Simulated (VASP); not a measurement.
# YHSe (P-6m2) in VASP: further runs

The runs below take YHSe through single point, with r2SCAN.

Program: VASP 6.6.1. These are calculated values, not measurements. Logs are shortened: lines on timing, memory, paths and dates and some standing lists are left out, and cuts for length are marked.

### Step 1. The cell of the first run

It takes space group P-6m2 (No. 187, hexagonal). The conventional cell has a = 3.811 Å, b = 3.811 Å, c = 3.890 Å, α = 90.00°, β = 90.00°, γ = 120.00°. Within 3.0 Å of Y (site symmetry -6m2) lie 3 H at 2.20 Å and 6 Se at 2.94 Å. Within 3.0 Å of H (site symmetry -6m2) lie 3 Y at 2.20 Å and 6 Se at 2.94 Å. Se (site symmetry -6m2) has 6 H at 2.94 Å and 6 Y at 2.94 Å and 8 Se at 3.81 to 3.89 Å within 3.9 Å.

### Step 2. Single point, r2SCAN

POSCAR reads:

```
YHSe
1.0
    3.8111794569      0.0000000000      0.0000000000
   -1.9055897284      3.3005782280      0.0000000000
    0.0000000000      0.0000000000      3.8900076744
Y H Se
1 1 1
Direct
    0.0000000000      0.0000000000      0.0000000000
    0.3333333333      0.6666666667      0.0000000000
    0.6666666667      0.3333333333      0.5000000000
```

INCAR.step1 reads:

```
SYSTEM = YHSe
PREC = Accurate
ENCUT = 520
ISMEAR = 0
SIGMA = 0.01
LREAL = .FALSE.
LASPH = .TRUE.
NELM = 100
NBANDS = 16
GGA = PE
ALGO = Normal
EDIFF = 1E-4
LWAVE = .TRUE.
LCHARG = .FALSE.
```

INCAR.step2 reads:

```
SYSTEM = YHSe
PREC = Accurate
ENCUT = 520
EDIFF = 1E-6
ISMEAR = 0
SIGMA = 0.01
LREAL = .FALSE.
LASPH = .TRUE.
NELM = 100
ALGO = Normal
ISIF = 2
LWAVE = .FALSE.
LCHARG = .FALSE.
METAGGA = R2SCAN
LMIXTAU = .TRUE.
NBANDS = 16
ISTART = 1
```

KPOINTS reads:

```
Automatic mesh
0
G
  8 8 6
  0 0 0
```

Potentials or basis: VASP PAW PBE potentials, release 64 (Y_sv, H, Se).

On the command line:

```console
$ cat potpaw_PBE.64/Y_sv/POTCAR potpaw_PBE.64/H/POTCAR potpaw_PBE.64/Se/POTCAR > POTCAR
$ cp INCAR.step1 INCAR
$ mpirun -np 1 vasp_std > vasp.out
$ cp INCAR.step2 INCAR
$ mpirun -np 1 vasp_std > vasp.out
```

OUTCAR:

```text
SYSTEM = YHSe
   PREC = Accurate
   ENCUT = 520
   EDIFF = 1E-6
   ISMEAR = 0
   LREAL = .FALSE.
   LASPH = .TRUE.
   NELM = 100
   ISIF = 2
   METAGGA = R2SCAN
   ISTART = 1

 ion  position               nearest neighbor table
   1  0.000  0.000  0.000-   2 2.20   2 2.20   2 2.20   3 2.94   3 2.94   3 2.94   3 2.94   3 2.94
                             3 2.94
   2  0.333  0.667  0.000-   1 2.20   1 2.20   1 2.20
   3  0.667  0.333  0.500-   1 2.94   1 2.94   1 2.94   1 2.94   1 2.94   1 2.94

  LATTYP: Found a hexagonal cell.
 ALAT       =     3.8111794569
 C/A-ratio  =     1.0206834179

  Lattice vectors:

 A1 = (   3.8111794569,   0.0000000000,   0.0000000000)
 A2 = (  -1.9055897284,   3.3005782280,   0.0000000000)
 A3 = (   0.0000000000,   0.0000000000,   3.8900076744)

Analysis of symmetry for initial positions (statically):
=====================================================================
 Subroutine PRICEL returns:
 Original cell was already a primitive cell.

 Routine SETGRP: Setting up the symmetry group for a
 hexagonal supercell.

 Subroutine GETGRP returns: Found 12 space group operations
 (whereof 12 operations were pure point group operations)
 out of a pool of 24 trial point group operations.

The static configuration has the point symmetry D_3h.

Analysis of symmetry for dynamics (positions and initial velocities):
=====================================================================
 Subroutine PRICEL returns:
 Original cell was already a primitive cell.

 Routine SETGRP: Setting up the symmetry group for a
 hexagonal supercell.

 Subroutine GETGRP returns: Found 12 space group operations
 (whereof 12 operations were pure point group operations)
 out of a pool of 24 trial point group operations.

The dynamic configuration has the point symmetry D_3h.

 Subroutine INISYM returns: Found 12 space group operations
 (whereof 12 operations are pure point group operations),
 and found     1 'primitive' translations

----------------------------------------------------------------------------------------

                                     Primitive cell

  volume of cell :      48.9328

  direct lattice vectors                    reciprocal lattice vectors
     3.811179457  0.000000000  0.000000000     0.262385965  0.151488608  0.000000000
    -1.905589728  3.300578228  0.000000000     0.000000000  0.302977215  0.000000000
     0.000000000  0.000000000  3.890007674     0.000000000  0.000000000  0.257068902

  length of vectors
     3.811179457  3.811179457  3.890007674     0.302977215  0.302977215  0.257068902

  position of ions in fractional coordinates (direct lattice)
     0.000000000  0.000000000  0.000000000
     0.333333333  0.666666667  0.000000000
     0.666666667  0.333333333  0.500000000

  ion indices of the primitive-cell ions
   primitive index   ion index
                 1           1
                 2           2
                 3           3

----------------------------------------------------------------------------------------

 KPOINTS: Automatic mesh

Automatic generation of k-mesh.
 Grid dimensions read from file:
 generate k-points for:    8    8    6

 Generating k-lattice:

  Cartesian coordinates                     Fractional coordinates (reciprocal lattice)
     0.032798246  0.018936076  0.000000000     0.125000000  0.000000000  0.000000000
     0.000000000  0.037872152  0.000000000     0.000000000  0.125000000  0.000000000
     0.000000000  0.000000000  0.042844817     0.000000000  0.000000000  0.166666667

  Length of vectors
     0.037872152  0.037872152  0.042844817

  Shift w.r.t. Gamma in fractional coordinates (k-lattice)
     0.000000000  0.000000000  0.000000000

 Subroutine IBZKPT returns following result:
 ===========================================

 Found     40 irreducible k-points:

 Following reciprocal coordinates:
            Coordinates               Weight
  0.000000  0.000000  0.000000      1.000000
  0.125000  0.000000  0.000000      6.000000
  0.250000  0.000000  0.000000      6.000000
  0.375000  0.000000  0.000000      6.000000
  0.500000  0.000000  0.000000      3.000000
  0.125000  0.125000  0.000000      6.000000
[... 16 lines left out ...]
  0.250000  0.000000  0.333333     12.000000
  0.375000  0.000000  0.333333     12.000000
 [... further k-points ...]
   k-points           NKPTS =     40   k-points in BZ     NKDIM =     40   number of bands    NBANDS=     16
   number of dos      NEDOS =    301   number of ions     NIONS =      3
   total plane-waves  NPLWV =  23520
   dimension x,y,z NGX =    28 NGY =   28 NGZ =   30
   dimension x,y,z NGXF=    56 NGYF=   56 NGZF=   60
   ions per type =               1   1   1
   NGX,Y,Z   is equivalent  to a cutoff of  12.21, 12.21, 12.82 a.u.
   NGXF,Y,Z  is equivalent  to a cutoff of  24.43, 24.43, 25.64 a.u.
 SYSTEM =  YHSe
   PREC   = accura    normal or accurate (medium, high low for compatibility)
   ISTART =      1    job   : 0-new  1-cont  2-samecut
   ICHARG =      0    charge: 1-file 2-atom 10-const
   ISPIN  =      1    spin polarized calculation?
   LNONCOLLINEAR =      F non collinear calculations
   LSORBIT =      F    spin-orbit coupling
   LASPH  =      T    aspherical Exc in radial PAW
   ENCUT  =  520.0 eV  38.22 Ry    6.18 a.u.   7.09  7.09  7.23*2*pi/ulx,y,z
   NELM   =    100;   NELMIN=  2; NELMDL=  0     # of ELM steps
   EDIFF  = 0.1E-05   stopping-criterion for ELM
   LREAL  =      F    real-space projection
   EDIFFG = 0.1E-04   stopping-criterion for IOM
   NSW    =      0    number of steps for IOM
   IBRION =     -1    ionic relax: 0-MD 1-quasi-New 2-CG
   NFREE  =      0    steps in history (QN), initial steepest desc. (CG)
   ISIF   =      2    stress and relaxation
   ISYM   =      2    0-nonsym 1-usesym 2-fastsym
   POTIM  = 0.5000    time-step for ionic-motion
   TEBEG  =    0.0;   TEEND  =   0.0 temperature during run
   PSTRESS=    0.0 pullay stress
   NELECT =      18.0000    total number of electrons
   NUPDOWN=      -1.0000    fix difference up-down
   EMIN   =  10.00;   EMAX   =-10.00  energy-range for DOS
   EFERMI =   0.00;   METHOD = LEGACY
   ISMEAR =     0;   SIGMA  =   0.01  broadening in eV -4-tet -1-fermi 0-gaus
   EFERMI_NEDOS =   21; number of points for ismear=-14 and -15
   IALGO  =     38    algorithm
   IMIX   =      4    mixing-type and parameters
     AMIX     =   0.40;   BMIX     =  1.00
     AMIX_MAG =   1.60;   BMIX_MAG =  1.00
  volume/ion in A,a.u.               =      16.31       110.07
  Fermi-wavevector in a.u.,A,eV,Ry     =   1.173003  2.216654 18.720739  1.375935
  Thomas-Fermi vector in A             =   2.309423
   LORBIT       =      0    0 simple, 1 ext, 2 COOP (PROOUT), +10 PAW based schemes
   METAGGA = R2SCAN    functional components
   LHFCALC =     F    Hartree Fock is set to
   AEXX    =    0.0000 exact exchange contribution
   IVDW    =     0    specifies the selected vdW correction
   LEPSILON=     F    determine dielectric tensor
   LRPA    =     F    only Hartree local field effects (RPA)
 non-spin polarized calculation
 Gauss-broadening in eV      SIGMA  =   0.01
  energy-cutoff  :      520.00
  volume of cell :       48.93
 maximum number of plane-waves:      1334
   NGX = 15   NGY = 15   NGZ = 15

 number of electron      18.0000001 magnetization

 Free energy of the ion-electron system (eV)
  ---------------------------------------------------
  ext. energy  EPLUGINS =         0.00000000
  ---------------------------------------------------
  free energy    TOTEN  =       -43.05081534 eV

  energy without entropy =      -43.05081534  energy(sigma->0) =      -43.05081534

 E-fermi :   3.9236     XC(G=0): -10.8468

 val. band max:        3.8313176900   @ k =   0.0000   0.0000   0.5000
 cond. band min:       5.9050371191   @ k =   0.0000   0.0000   0.0000
 fundamental gap:      2.0737194291
 Fermi energy:         3.9236460638

 k-point     1 :       0.0000    0.0000    0.0000
  band No.  band energies     occupation
      1     -39.5341      2.00000
      2     -18.8653      2.00000
      3     -18.7514      2.00000
      4     -18.7514      2.00000
      5      -9.7614      2.00000
      6       0.2728      2.00000
[... 8 lines left out ...]
     15      11.8438      0.00000
     16      13.6852      0.00000

 k-point     2 :       0.1250    0.0000    0.0000
  band No.  band energies     occupation
      1     -39.5304      2.00000
      2     -18.8582      2.00000
      3     -18.8065      2.00000
      4     -18.7616      2.00000
      5      -9.6239      2.00000
      6       0.0613      2.00000
[... 8 lines left out ...]
     15      12.3045      0.00000
     16      13.8599      0.00000

 k-point     3 :       0.2500    0.0000    0.0000
  band No.  band energies     occupation
      1     -39.5215      2.00000
      2     -18.9356      2.00000
      3     -18.8411      2.00000
      4     -18.7862      2.00000
      5      -9.2812      2.00000
      6      -0.6013      2.00000
[... 8 lines left out ...]
     15      12.4749      0.00000
     16      14.2602      0.00000

 k-point     4 :       0.3750    0.0000    0.0000
  band No.  band energies     occupation
      1     -39.5126      2.00000
      2     -19.0596      2.00000
      3     -18.8239      2.00000
      4     -18.8105      2.00000
      5      -8.9177      2.00000
      6      -1.2562      2.00000
[... 8 lines left out ...]
     15      11.8331      0.00000
     16      14.6551      0.00000

 k-point     5 :       0.5000    0.0000    0.0000
  band No.  band energies     occupation
      1     -39.5089      2.00000
      2     -19.1096      2.00000
      3     -18.8206      2.00000
      4     -18.8168      2.00000
      5      -8.7591      2.00000
      6      -1.5129      2.00000
[... 8 lines left out ...]
     15      10.9540      0.00000
     16      15.3259      0.00000

 k-point     6 :       0.1250    0.1250    0.0000
  band No.  band energies     occupation
      1     -39.5241      2.00000
      2     -18.8921      2.00000
      3     -18.8461      2.00000
      4     -18.7854      2.00000
      5      -9.3836      2.00000
      6      -0.3726      2.00000
[... 8 lines left out ...]
     15      12.7127      0.00000
     16      13.9380      0.00000
[... 267 lines left out ...]
 k-point    21 :       0.0000    0.0000    0.3333
  band No.  band energies     occupation
      1     -39.5269      2.00000
      2     -19.0410      2.00000
      3     -18.7385      2.00000
      4     -18.7385      2.00000
      5      -9.1172      2.00000
      6      -1.9578      2.00000
[... 8 lines left out ...]
     15      11.8358      0.00000
     16      15.4670      0.00000

 k-point    22 :       0.1250    0.0000    0.3333
  band No.  band energies     occupation
      1     -39.5234      2.00000
      2     -19.0273      2.00000
      3     -18.7879      2.00000
      4     -18.7481      2.00000
      5      -9.0635      2.00000
      6      -1.7369      2.00000
[... 8 lines left out ...]
     15      12.6244      0.00000
     16      13.8798      0.00000

 k-point    23 :       0.2500    0.0000    0.3333
  band No.  band energies     occupation
      1     -39.5147      2.00000
      2     -18.9948      2.00000
      3     -18.9035      2.00000
      4     -18.7713      2.00000
      5      -8.9330      2.00000
      6      -1.1800      2.00000
[... 8 lines left out ...]
     15      12.2346      0.00000
     16      14.2368      0.00000

 k-point    24 :       0.3750    0.0000    0.3333
  band No.  band energies     occupation
      1     -39.5060      2.00000
      2     -19.0209      2.00000
      3     -18.9567      2.00000
      4     -18.7942      2.00000
      5      -8.8000      2.00000
      6      -0.7280      2.00000
[... 8 lines left out ...]
     15      11.8458      0.00000
     16      13.7965      0.00000

 [... further k-points ...]

------------------------ aborting loop because EDIFF is reached ----------------------------------------

  FORCE on cell =-STRESS in cart. coord.  units (eV):
  Direction    XX          YY          ZZ          XY          YZ          ZX
  --------------------------------------------------------------------------------------
  -------------------------------------------------------------------------------------
  Total        0.6033377      0.6033377      0.5990209      0.0000000      0.0000000      0.0000000
  in kB       19.7547330     19.7547330     19.6133889      0.0000000      0.0000000      0.0000000
  external PRESSURE =      19.7076183 kB  Pullay stress =       0.0000000 kB

 VOLUME and BASIS-vectors are now :
 -----------------------------------------------------------------------------
  energy-cutoff  :      520.00
  volume of cell :       48.93
      direct lattice vectors                 reciprocal lattice vectors
     3.811179457  0.000000000  0.000000000     0.262385965  0.151488608  0.000000000
    -1.905589728  3.300578228  0.000000000     0.000000000  0.302977215  0.000000000
     0.000000000  0.000000000  3.890007674     0.000000000  0.000000000  0.257068902

 POSITION                                       TOTAL-FORCE (eV/Angst)
 -----------------------------------------------------------------------------------
      0.00000      0.00000      0.00000         0.000000     -0.000000      0.000000
     -0.00000      2.20039      0.00000         0.000000     -0.000000      0.000000
      1.90559      1.10019      1.94500        -0.000000      0.000000      0.000000
 -----------------------------------------------------------------------------------
    total drift:                               -0.000000      0.000000      0.000000

  FREE ENERGIE OF THE ION-ELECTRON SYSTEM (eV)
  ---------------------------------------------------
  free  energy   TOTEN  =       -43.0508153404 eV

  energy  without entropy=      -43.0508153404  energy(sigma->0) =      -43.05081534
```

It took 1.9 min on 1 thread of Intel Xeon 8481C, shared host; peak memory 0.21 GiB.

What came out:

| Quantity | Value |
| --- | --- |
| Free energy | -43.0508 eV |
| Pressure | 2.0 GPa |
| Band gap on the k mesh | 2.07 eV (least direct gap 2.35 eV) |

Caveat: the PAW data sets were made with another functional, which shifts forces and pressure a little. A k mesh can miss the band edges.

### Step 3. Single point, r2SCAN

This run uses another cell than the first one, of 17.08 Å³/atom.

POSCAR reads:

```
YHSe
1.0
    3.8692383083      0.0000000000      0.0000000000
   -1.9346191542      3.3508586683      0.0000000000
    0.0000000000      0.0000000000      3.9523991339
Y H Se
1 1 1
Direct
    0.0000000000      0.0000000000      0.0000000000
    0.3333333333      0.6666666667      0.0000000000
    0.6666666667      0.3333333333      0.5000000000
```

INCAR.step1 reads:

```
SYSTEM = YHSe
  PREC = Accurate
  ENCUT = 520
  ISMEAR = 0
  SIGMA = 0.01
  LREAL = .FALSE.
  LASPH = .TRUE.
  NELM = 80
  NBANDS = 16
  GGA = PE
  ALGO = Normal
  EDIFF = 1E-4
  LWAVE = .TRUE.
  LCHARG = .FALSE.
```

INCAR.step2 reads:

```
SYSTEM = YHSe
  PREC = Accurate
  ENCUT = 520
  EDIFF = 1E-6
  ISMEAR = 0
  SIGMA = 0.01
  LREAL = .FALSE.
  LASPH = .TRUE.
  NELM = 80
  ALGO = Normal
  ISIF = 2
  LWAVE = .FALSE.
  LCHARG = .TRUE.
  METAGGA = R2SCAN
  LMIXTAU = .TRUE.
  LELF = .TRUE.
  LVHAR = .TRUE.
  NBANDS = 16
  ISTART = 1
```

KPOINTS reads:

```
regular mesh
0
G
  8 8 6
  0 0 0
```

Potentials or basis: VASP PAW PBE potentials, release 64 (Y_sv, H, Se).

On the command line:

```console
$ cat potpaw_PBE.64/Y_sv/POTCAR potpaw_PBE.64/H/POTCAR potpaw_PBE.64/Se/POTCAR > POTCAR
$ cp INCAR.step1 INCAR
$ mpirun -np 1 vasp_std > vasp.out
$ cp INCAR.step2 INCAR
$ mpirun -np 1 vasp_std > vasp.out
```

Wall time 2.4 min (1 thread of Intel Xeon 8481C, shared host); peak memory 0.21 GiB.

Results (log left out):

```
Free energy            : -43.0499 eV
Pressure               : -2.0 GPa
Band gap on the k mesh : 2.08 eV (least direct gap 2.36 eV)
```

Levels at points of the mesh, in eV from the valence-band top:
| k point | band 6 | band 7 | band 8 | band 9 | band 10 | band 11 | band 12 | band 13 |
| --- | --- | --- | --- | --- | --- | --- | --- | --- |
| (0.00, 0.00, 0.00) | -3.47 | -1.61 | -1.35 | -1.35 | 2.08 | 4.27 | 4.27 | 4.51 |
| (0.50, 0.00, 0.00) | -5.14 | -2.23 | -1.96 | -1.34 | 3.22 | 3.87 | 4.89 | 5.02 |
| (0.00, 0.00, 0.50) | -6.13 | -1.00 | -1.00 | 0.00 | 2.36 | 2.36 | 4.29 | 4.29 |
| (0.50, 0.00, 0.50) | -3.71 | -3.47 | -3.16 | -2.12 | 4.23 | 5.33 | 5.40 | 6.50 |

Caveat: the PAW data sets were made with another functional, which shifts forces and pressure a little. A k mesh can miss the band edges.

(Continued in part 2 of 2.)
